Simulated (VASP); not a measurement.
TaSeS:

```
Ta Se S
1.0
     3.43333    0.00000    0.00000
    -1.71666    2.97335    0.00000
     0.00000    0.00000    6.39995
Ta Se S
1 1 1
Direct
  0.00000 0.00000 0.01060
  0.66667 0.33333 0.74391
  0.33333 0.66667 0.24549
```

The cell comes from a database or a generator and needn't be the stable form of this composition.

* Program: VASP 6.6.1
* Task: relaxation of cell and atoms
* Functional: SCAN
* Potentials or basis: VASP PAW PBE potentials, release 64 (Ta_pv, Se, S)
* Cutoff: 600 eV
* k mesh: 9 × 9 × 4
* Occupations: gaussian, width 0.05 eV
* Spin: no spin polarisation

At the start: pressure -3.3 GPa; volume 21.78 Å³/atom.

Task: How do energy, volume and symmetry change on relaxing?

Result: Over 23 steps the energy falls by 7.7 meV/atom and the volume is 21.35 Å³/atom (-2.0 %); space group P3m1 (No. 156, to 0.05 Å).

Step by step:
```
step  energy change (eV)  largest force (eV/Å)  pressure (GPa)  volume (Å³)
   1              0.0000                0.5751           -3.26        65.33
   2              0.0525                1.0500            7.25        61.22
   3             -0.0225                0.0516            0.10        63.83
   4             -0.0225                0.0413            0.16        63.80
   5             -0.0231                0.0151            0.06        63.95
   6             -0.0232                0.0058            0.01        64.00
   7             -0.0232                0.0051            0.02        64.00
   8             -0.0232                0.0049            0.01        64.01
   9             -0.0232                0.0071           -0.02        64.03
  10             -0.0232                0.0077           -0.02        64.03
  11             -0.0232                0.0086           -0.02        64.04
  12             -0.0232                0.0122           -0.01        64.04
  13             -0.0232                0.0230            0.00        64.06
  14             -0.0232                0.0156           -0.02        64.05
  15             -0.0232                0.0133           -0.02        64.05
  16             -0.0232                0.0091            0.00        64.04
  17             -0.0232                0.0043            0.04        64.03
  18             -0.0232                0.0056            0.04        64.03
  19             -0.0232                0.0018            0.04        64.05
  20             -0.0232                0.0190            0.02        64.08
  21             -0.0232                0.0104           -0.01        64.06
  22             -0.0232                0.0056            0.00        64.05
  23             -0.0232                0.0042            0.01        64.05
```

Final structure:
```
Ta Se S
1.0
     3.42089    0.00000    0.00000
    -1.71045    2.96258    0.00000
     0.00000    0.00000    6.32012
Ta Se S
1 1 1
Direct
  0.00000 0.00000 0.01062
  0.66667 0.33333 0.74598
  0.33333 0.66667 0.24340
```

Caveat: the PAW data sets were made with another functional, which shifts forces and pressure a little.

Cost: the SCAN cell relaxation behind this (3 atoms in its input) took 19 min on one MPI rank of Intel Xeon Platinum 8488C (Sapphire Rapids). Launch command: `mpirun -np 1 vasp_std > vasp.out`. The host was shared with other jobs, which can slow a run.
